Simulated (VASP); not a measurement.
# Pb (Fm-3m) in VASP: notebook

Pb is run at these levels: PBEsol, PBE; tasks: single point.

Program: VASP 6.6.1. These are calculated values, not measurements. Logs are shortened: lines on timing, memory, paths and dates and some standing lists are left out, and cuts for length are marked.

## (1) The cell of the first run

The structure is cubic, space group Fm-3m (No. 225). Conventional cell: a = 4.950 Å, b = 4.950 Å, c = 4.950 Å, α = 90.00°, β = 90.00°, γ = 90.00°. Pb (site symmetry m-3m) has 12 Pb at 3.50 Å within 4.6 Å.

## (2) Single point, PBEsol

File INCAR:

```
SYSTEM = Pb
  PREC = Accurate
  ENCUT = 520
  EDIFF = 1E-7
  ISMEAR = -1
  SIGMA = 0.08
  LREAL = .FALSE.
  LASPH = .TRUE.
  NELM = 60
  ALGO = Normal
  ISIF = 2
  LWAVE = .FALSE.
  LCHARG = .FALSE.
  GGA = PS
  NBANDS = 36
```

File KPOINTS:

```
regular mesh
0
G
  8 8 8
  0 0 0
```

File POSCAR:

```
Pb
1.0
    0.0000000000      0.0000000000      4.9505000000
    4.9505000000      0.0000000000      0.0000000000
    0.0000000000      4.9505000000      0.0000000000
Pb
4
Direct
    0.0000000000      0.0000000000      0.0000000000
    0.0000000000      0.5000000000      0.5000000000
    0.5000000000      0.5000000000      0.0000000000
    0.5000000000      0.0000000000      0.5000000000
```

Potentials or basis: VASP PAW PBE potentials, release 64 (Pb_d).

Started as:

```sh
cat potpaw_PBE.64/Pb_d/POTCAR > POTCAR
mpirun -np 1 vasp_std > vasp.out
```

OUTCAR:

```text
SYSTEM = Pb
   PREC = Accurate
   ENCUT = 520
   EDIFF = 1E-7
   ISMEAR = -1
   LREAL = .FALSE.
   LASPH = .TRUE.
   NELM = 60
   ISIF = 2
   GGA = PS

 ion  position               nearest neighbor table
   1  0.000  0.000  0.000-   2 3.50   3 3.50   4 3.50   2 3.50   4 3.50   2 3.50   3 3.50   2 3.50
                             3 3.50   4 3.50   4 3.50   3 3.50
   2  0.000  0.500  0.500-   1 3.50   3 3.50   4 3.50   1 3.50   3 3.50   1 3.50   4 3.50   1 3.50
                             3 3.50   4 3.50   3 3.50   4 3.50
   3  0.500  0.500  0.000-   1 3.50   2 3.50   4 3.50   2 3.50   4 3.50   1 3.50   4 3.50   4 3.50
                             1 3.50   2 3.50   2 3.50   1 3.50
   4  0.500  0.000  0.500-   1 3.50   2 3.50   3 3.50   1 3.50   3 3.50   2 3.50   3 3.50   3 3.50
                             1 3.50   2 3.50   1 3.50   2 3.50

  LATTYP: Found a simple cubic cell.
 ALAT       =     4.9505000000

  Lattice vectors:

 A1 = (   0.0000000000,   0.0000000000,   4.9505000000)
 A2 = (   4.9505000000,   0.0000000000,   0.0000000000)
 A3 = (   0.0000000000,   4.9505000000,   0.0000000000)

Analysis of symmetry for initial positions (statically):
=====================================================================
 Subroutine PRICEL returns following result:

  LATTYP: Found a face centered cubic cell.
 ALAT       =     4.9505000000

  Lattice vectors:

 A1 = (  -2.4752500000,   0.0000000000,   2.4752500000)
 A2 = (   0.0000000000,   2.4752500000,   2.4752500000)
 A3 = (  -2.4752500000,   2.4752500000,   0.0000000000)

   4 primitive cells build up your supercell.

 Routine SETGRP: Setting up the symmetry group for a
 simple cubic supercell.

 Subroutine GETGRP returns: Found 48 space group operations
 (whereof 48 operations were pure point group operations)
 out of a pool of 48 trial point group operations.

The static configuration has the point symmetry O_h .

Analysis of symmetry for dynamics (positions and initial velocities):
=====================================================================
 Subroutine PRICEL returns following result:

  LATTYP: Found a face centered cubic cell.
 ALAT       =     4.9505000000

  Lattice vectors:

 A1 = (  -2.4752500000,   0.0000000000,   2.4752500000)
 A2 = (   0.0000000000,   2.4752500000,   2.4752500000)
 A3 = (  -2.4752500000,   2.4752500000,   0.0000000000)

   4 primitive cells build up your supercell.

 Routine SETGRP: Setting up the symmetry group for a
 simple cubic supercell.

 Subroutine GETGRP returns: Found 48 space group operations
 (whereof 48 operations were pure point group operations)
 out of a pool of 48 trial point group operations.

The dynamic configuration has the point symmetry O_h .

 Subroutine INISYM returns: Found 48 space group operations
 (whereof 48 operations are pure point group operations),
 and found     4 'primitive' translations

----------------------------------------------------------------------------------------

                                     Primitive cell

  volume of cell :      30.3310

  direct lattice vectors                    reciprocal lattice vectors
    -2.475250000  0.000000000  2.475250000    -0.201999798 -0.201999798  0.201999798
     0.000000000  2.475250000  2.475250000     0.201999798  0.201999798  0.201999798
    -2.475250000  2.475250000  0.000000000    -0.201999798  0.201999798 -0.201999798

  length of vectors
     3.500532120  3.500532120  3.500532120     0.349873913  0.349873913  0.349873913

  position of ions in fractional coordinates (direct lattice)
     0.000000000  0.000000000  0.000000000

  ion indices of the primitive-cell ions
   primitive index   ion index
                 1           1

----------------------------------------------------------------------------------------

 KPOINTS: regular mesh

Automatic generation of k-mesh.
 Grid dimensions read from file:
 generate k-points for:    8    8    8

 Generating k-lattice:

  Cartesian coordinates                     Fractional coordinates (reciprocal lattice)
     0.000000000  0.000000000  0.025249975     0.125000000  0.000000000  0.000000000
     0.025249975  0.000000000  0.000000000     0.000000000  0.125000000  0.000000000
     0.000000000  0.025249975  0.000000000     0.000000000  0.000000000  0.125000000

  Length of vectors
     0.025249975  0.025249975  0.025249975

  Shift w.r.t. Gamma in fractional coordinates (k-lattice)
     0.000000000  0.000000000  0.000000000

 Subroutine IBZKPT returns following result:
 ===========================================

 Found     35 irreducible k-points:

 Following reciprocal coordinates:
            Coordinates               Weight
  0.000000  0.000000  0.000000      1.000000
  0.125000  0.000000  0.000000      6.000000
  0.250000  0.000000  0.000000      6.000000
  0.375000  0.000000  0.000000      6.000000
  0.500000  0.000000  0.000000      3.000000
  0.125000  0.125000  0.000000     12.000000
[... 16 lines left out ...]
  0.375000  0.375000  0.125000     24.000000
  0.500000  0.375000  0.125000     24.000000
 [... further k-points ...]
   k-points           NKPTS =     35   k-points in BZ     NKDIM =     35   number of bands    NBANDS=     36
   number of dos      NEDOS =    301   number of ions     NIONS =      4
   total plane-waves  NPLWV =  64000
   dimension x,y,z NGX =    40 NGY =   40 NGZ =   40
   dimension x,y,z NGXF=    80 NGYF=   80 NGZF=   80
   ions per type =               4
   NGX,Y,Z   is equivalent  to a cutoff of  13.43, 13.43, 13.43 a.u.
   NGXF,Y,Z  is equivalent  to a cutoff of  26.87, 26.87, 26.87 a.u.
 SYSTEM =  Pb
   PREC   = accura    normal or accurate (medium, high low for compatibility)
   ISTART =      0    job   : 0-new  1-cont  2-samecut
   ICHARG =      2    charge: 1-file 2-atom 10-const
   ISPIN  =      1    spin polarized calculation?
   LNONCOLLINEAR =      F non collinear calculations
   LSORBIT =      F    spin-orbit coupling
   LASPH  =      T    aspherical Exc in radial PAW
   ENCUT  =  520.0 eV  38.22 Ry    6.18 a.u.   9.20  9.20  9.20*2*pi/ulx,y,z
   NELM   =     60;   NELMIN=  2; NELMDL= -5     # of ELM steps
   EDIFF  = 0.1E-06   stopping-criterion for ELM
   LREAL  =      F    real-space projection
   EDIFFG = 0.1E-05   stopping-criterion for IOM
   NSW    =      0    number of steps for IOM
   IBRION =     -1    ionic relax: 0-MD 1-quasi-New 2-CG
   NFREE  =      0    steps in history (QN), initial steepest desc. (CG)
   ISIF   =      2    stress and relaxation
   ISYM   =      2    0-nonsym 1-usesym 2-fastsym
   POTIM  = 0.5000    time-step for ionic-motion
   TEBEG  =    0.0;   TEEND  =   0.0 temperature during run
   PSTRESS=    0.0 pullay stress
   NELECT =      56.0000    total number of electrons
   NUPDOWN=      -1.0000    fix difference up-down
   EMIN   =  10.00;   EMAX   =-10.00  energy-range for DOS
   EFERMI =   0.00;   METHOD = LEGACY
   ISMEAR =    -1;   SIGMA  =   0.08  broadening in eV -4-tet -1-fermi 0-gaus
   EFERMI_NEDOS =   21; number of points for ismear=-14 and -15
   IALGO  =     38    algorithm
   IMIX   =      4    mixing-type and parameters
     AMIX     =   0.40;   BMIX     =  1.00
     AMIX_MAG =   1.60;   BMIX_MAG =  1.00
  volume/ion in A,a.u.               =      30.33       204.68
  Fermi-wavevector in a.u.,A,eV,Ry     =   1.265188  2.390859 21.778859  1.600701
  Thomas-Fermi vector in A             =   2.398454
   LORBIT       =      0    0 simple, 1 ext, 2 COOP (PROOUT), +10 PAW based schemes
   GGA     = PS    functional components
   LHFCALC =     F    Hartree Fock is set to
   AEXX    =    0.0000 exact exchange contribution
   IVDW    =     0    specifies the selected vdW correction
   LEPSILON=     F    determine dielectric tensor
   LRPA    =     F    only Hartree local field effects (RPA)
 non-spin polarized calculation
  energy-cutoff  :      520.00
  volume of cell :      121.32
 maximum number of plane-waves:      3294
 NGX is ok and might be reduce to    40
   NGX = 19   NGY = 19   NGZ = 19

 number of electron      55.9999987 magnetization

 Free energy of the ion-electron system (eV)
  ---------------------------------------------------
  ext. energy  EPLUGINS =         0.00000000
  ---------------------------------------------------
  free energy    TOTEN  =       -16.01429748 eV

  energy without entropy =      -15.96992901  energy(sigma->0) =      -15.99211325

 E-fermi :   7.0470     XC(G=0): -10.3398

 val. band max:        6.9243017080   @ k =   0.5000   0.2500   0.1250
 cond. band min:       7.0695831098   @ k =   0.2500   0.1250   0.1250
 fundamental gap:      0.1452814018
 Fermi energy:         7.0469922990

 k-point     1 :       0.0000    0.0000    0.0000
  band No.  band energies     occupation
      1     -10.0546      2.00000
      2     -10.0546      2.00000
      3     -10.0546      2.00000
      4      -9.9649      2.00000
      5      -9.9649      2.00000
      6      -9.9649      2.00000
[... 28 lines left out ...]
     35      12.4593      0.00000
     36      12.4593      0.00000

 k-point     2 :       0.1250    0.0000    0.0000
  band No.  band energies     occupation
      1     -10.0484      2.00000
      2     -10.0382      2.00000
      3     -10.0382      2.00000
      4      -9.9553      2.00000
      5      -9.9547      2.00000
      6      -9.9547      2.00000
[... 28 lines left out ...]
     35      13.1437      0.00000
     36      13.1437      0.00000

 k-point     3 :       0.2500    0.0000    0.0000
  band No.  band energies     occupation
      1     -10.0306      2.00000
      2      -9.9908      2.00000
      3      -9.9908      2.00000
      4      -9.9283      2.00000
      5      -9.9273      2.00000
      6      -9.9273      2.00000
[... 28 lines left out ...]
     35      12.9705      0.00000
     36      13.0953      0.00000
[... 742 lines left out ...]
 k-point    23 :       0.3750    0.3750    0.1250
  band No.  band energies     occupation
      1      -9.9276      2.00000
      2      -9.9023      2.00000
      3      -9.9023      2.00000
      4      -9.8888      2.00000
      5      -9.8662      2.00000
      6      -9.8662      2.00000
[... 28 lines left out ...]
     35      11.2266      0.00000
     36      13.6950      0.00000

 k-point    24 :       0.5000    0.3750    0.1250
  band No.  band energies     occupation
      1      -9.8998      2.00000
      2      -9.8998      2.00000
      3      -9.8890      2.00000
      4      -9.8890      2.00000
      5      -9.8665      2.00000
      6      -9.8665      2.00000
[... 28 lines left out ...]
     35      12.5781      0.00000
     36      12.5781      0.00000

 [... further k-points ...]

------------------------ aborting loop because EDIFF is reached ----------------------------------------

  FORCE on cell =-STRESS in cart. coord.  units (eV):
  Direction    XX          YY          ZZ          XY          YZ          ZX
  --------------------------------------------------------------------------------------
  -------------------------------------------------------------------------------------
  Total       -0.3813427     -0.3813427     -0.3813427      0.0000000     -0.0000000     -0.0000000
  in kB       -5.0359194     -5.0359194     -5.0359194      0.0000000     -0.0000000     -0.0000000
  external PRESSURE =      -5.0359194 kB  Pullay stress =       0.0000000 kB

 VOLUME and BASIS-vectors are now :
 -----------------------------------------------------------------------------
  energy-cutoff  :      520.00
  volume of cell :      121.32
      direct lattice vectors                 reciprocal lattice vectors
     0.000000000  0.000000000  4.950500000     0.000000000  0.000000000  0.201999798
     4.950500000  0.000000000  0.000000000     0.201999798  0.000000000  0.000000000
     0.000000000  4.950500000  0.000000000     0.000000000  0.201999798  0.000000000

 POSITION                                       TOTAL-FORCE (eV/Angst)
 -----------------------------------------------------------------------------------
      0.00000      0.00000      0.00000        -0.000000     -0.000000      0.000000
      2.47525      2.47525      0.00000        -0.000000     -0.000000      0.000000
      2.47525      0.00000      2.47525         0.000000     -0.000000     -0.000000
      0.00000      2.47525      2.47525        -0.000000      0.000000     -0.000000
 -----------------------------------------------------------------------------------
    total drift:                               -0.000000     -0.000000     -0.000000

  FREE ENERGIE OF THE ION-ELECTRON SYSTEM (eV)
  ---------------------------------------------------
  free  energy   TOTEN  =       -16.0142974774 eV

  energy  without entropy=      -15.9699290128  energy(sigma->0) =      -15.99211325
```

Run time: 76 s. Hardware: 1 thread of AMD EPYC 9R45 (Zen 5), shared host; peak memory 0.26 GiB.

What came out:

```yaml
Free_energy: -16.0143 eV
Pressure: -0.5 GPa
Band_gap_on_the_k_mesh: zero (bands 28 and 29 overlap by 2.37 eV)
```

Levels at points of the mesh, in eV from the Fermi level:
| k point | band 24 | band 25 | band 26 | band 27 | band 28 | band 29 | band 30 | band 31 | band 32 | band 33 |
| --- | --- | --- | --- | --- | --- | --- | --- | --- | --- | --- |
| (0.00, 0.00, 0.00) | -6.68 | -3.23 | -3.23 | -3.23 | 2.09 | 2.09 | 2.09 | 2.09 | 2.09 | 2.09 |
| (0.50, 0.00, 0.00) | -6.57 | -1.33 | -1.33 | -1.33 | -1.33 | 0.30 | 0.30 | 2.30 | 2.30 | 4.01 |
| (0.50, 0.50, 0.00) | -8.67 | -1.05 | -1.05 | -1.05 | -1.05 | 0.49 | 0.49 | 0.49 | 0.49 | 5.43 |
| (0.50, 0.50, 0.50) | -8.09 | -4.17 | -4.17 | -4.17 | -4.17 | 5.62 | 5.62 | 5.62 | 5.62 | 5.62 |

Caveat: the PAW data sets were made with another functional, which shifts forces and pressure a little; spin-orbit coupling is left out, which moves the levels of the heavy elements.

(Continued in part 2 of 2.)
